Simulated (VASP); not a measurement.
Input of a VASP 6.6.1 run:

The input INCAR:

```
SYSTEM = Si27BC28
PREC = Normal
ENCUT = 450
EDIFF = 1E-6
ISMEAR = 0
SIGMA = 0.01
LREAL = Auto
LASPH = .TRUE.
NELM = 150
ALGO = Normal
ISIF = 2
LWAVE = .FALSE.
LCHARG = .FALSE.
ISPIN = 2
MAGMOM = 0.2 0 0 0 0 0 0 0 0 0 0 0 0 0 0 0 0 0 0 0 0 0 0 0 0 0 0 0 0.2 0 0 0 0 0 0 0 0 0 0 0 0 0 0 0 0 0 0 0 0 0.2 0.2 0.2 0 0 0 0
LORBIT = 11
GGA = PE
IBRION = 2
NSW = 70
EDIFFG = -0.025
AMIX = 0.2
BMIX = 1E-4
AMIX_MAG = 0.8
BMIX_MAG = 1E-4
ICORELEVEL = 1
ISYM = 0
KPAR = 4
NCORE = 2
```

The input KPOINTS:

```
regular mesh
0
G
  2 2 2
  0 0 0
```

Contents of POSCAR:

```
Si27BC28
1.0
    1.5465940000      8.0363460000      0.0000000000
   -7.7329770000     -2.6787820000      0.0000000000
    0.0000000000      0.0000000000     10.1265810000
B Si C
1 27 28
Direct
    0.3362765600      0.6733664300      0.9324696500
    0.1904760000      0.2380950000      0.9378460000
    0.6190474300      0.5238092900      0.9378460000
    0.0476188600      0.8095235700      0.9378460000
    0.4761902900      0.0952378600      0.9378460000
    0.9047617100      0.3809521400      0.9378460000
    0.7619045700      0.9523807100      0.9378460000
    0.5238097100      0.9047621400      0.4378460000
    0.3809525700      0.4761907100      0.4378460000
    0.8095240000      0.7619050000      0.4378460000
    0.2380954300      0.0476192900      0.4378460000
    0.6666668600      0.3333335700      0.4378460000
    0.0952382900      0.6190478600      0.4378460000
    0.9523811400      0.1904764300      0.4378460000
    0.2857142900      0.8571428600      0.6878980000
    0.1428571400      0.4285714300      0.6878980000
    0.5714285700      0.7142857100      0.6878980000
    0.0000000000      0.0000000000      0.6878980000
    0.4285714300      0.2857142900      0.6878980000
    0.8571428600      0.5714285700      0.6878980000
    0.7142857100      0.1428571400      0.6878980000
    0.2857142900      0.8571428600      0.1878980000
    0.1428571400      0.4285714300      0.1878980000
    0.5714285700      0.7142857100      0.1878980000
    0.0000000000      0.0000000000      0.1878980000
    0.4285714300      0.2857142900      0.1878980000
    0.8571428600      0.5714285700      0.1878980000
    0.7142857100      0.1428571400      0.1878980000
    0.3271269900      0.6614358100      0.7507239300
    0.1904760000      0.2380950000      0.7498070000
    0.6190474300      0.5238092900      0.7498070000
    0.0476188600      0.8095235700      0.7498070000
    0.4761902900      0.0952378600      0.7498070000
    0.9047617100      0.3809521400      0.7498070000
    0.7619045700      0.9523807100      0.7498070000
    0.5238097100      0.9047621400      0.2498070000
    0.3809525700      0.4761907100      0.2498070000
    0.8095240000      0.7619050000      0.2498070000
    0.2380954300      0.0476192900      0.2498070000
    0.6666668600      0.3333335700      0.2498070000
    0.0952382900      0.6190478600      0.2498070000
    0.9523811400      0.1904764300      0.2498070000
    0.2857142900      0.8571428600      0.5004470000
    0.1428571400      0.4285714300      0.5004470000
    0.5714285700      0.7142857100      0.5004470000
    0.0000000000      0.0000000000      0.5004470000
    0.4285714300      0.2857142900      0.5004470000
    0.8571428600      0.5714285700      0.5004470000
    0.7142857100      0.1428571400      0.5004470000
    0.2901033700      0.8594205700      0.9987990200
    0.1532058300      0.4295822500      0.9925616200
    0.5648304000      0.7103818300      0.0095685300
    0.0000000000      0.0000000000      0.0004470000
    0.4285714300      0.2857142900      0.0004470000
    0.8571428600      0.5714285700      0.0004470000
    0.7142857100      0.1428571400      0.0004470000
```

Potentials or basis: VASP PAW PBE potentials, release 64 (B, Si, C).

The run is started by

```sh
$ cat potpaw_PBE.64/B/POTCAR potpaw_PBE.64/Si/POTCAR potpaw_PBE.64/C/POTCAR > POTCAR
$ mpirun -np 8 vasp_std > vasp.out
```

Predict the net moment.

0.00 μB per cell.

Estimate the band gap on the k mesh.

none (metal or under the smearing width).

Predict the energy gained by relaxing.

14.5 meV/atom.

Forces on the atoms (eV/Å):
```
B   -0.002 -0.002  0.000
Si   0.000 -0.003 -0.008
Si  -0.009 -0.009  0.000
Si   0.002 -0.003  0.001
Si   0.000 -0.006  0.002
Si   0.001 -0.004 -0.001
Si   0.007 -0.009  0.003
Si   0.003  0.008  0.004
Si   0.004  0.005 -0.003
Si  -0.006  0.001  0.000
Si   0.006  0.001  0.005
Si   0.004 -0.001 -0.007
Si  -0.005 -0.001  0.002
Si  -0.004  0.004 -0.001
Si   0.004  0.005 -0.005
Si   0.000  0.004  0.005
Si   0.000 -0.012 -0.011
Si  -0.007  0.004 -0.007
Si   0.003  0.001 -0.007
Si  -0.003  0.004 -0.006
Si  -0.002  0.006 -0.002
Si   0.002 -0.006  0.003
Si  -0.001  0.001  0.005
Si   0.001 -0.005  0.010
Si  -0.003  0.001  0.008
Si  -0.001 -0.005  0.005
Si   0.001  0.005  0.006
Si   0.004  0.001  0.005
C   -0.001  0.003 -0.012
C   -0.004 -0.006  0.004
C    0.000  0.001 -0.003
C    0.005  0.003 -0.002
C    0.003  0.009  0.006
C   -0.010  0.002 -0.007
C   -0.004  0.003 -0.010
C    0.009  0.004 -0.008
C   -0.006  0.006  0.001
C   -0.001 -0.006 -0.002
C    0.004 -0.001 -0.001
C   -0.001  0.004  0.001
C   -0.001 -0.006  0.001
C    0.005 -0.004  0.009
C    0.003 -0.005  0.001
C    0.002 -0.010  0.009
C    0.000  0.006  0.002
C    0.003  0.003  0.000
C    0.004  0.009 -0.002
C   -0.001  0.003  0.008
C   -0.010  0.009  0.001
C    0.003 -0.003  0.001
C   -0.003 -0.002  0.001
C    0.003 -0.006 -0.002
C   -0.006  0.001  0.002
C    0.004 -0.006 -0.007
C    0.004  0.006  0.003
C   -0.003 -0.001  0.000
```

Caveat: the k mesh is coarse (spacing up to 0.44 Å⁻¹), so the values aren't converged.

Time and hardware: the PBE relaxation behind this (56 atoms in its input) took 9.6 min (wall time) on 8 MPI ranks of Intel Xeon 6975P-C (Granite Rapids). The host was shared with other jobs.
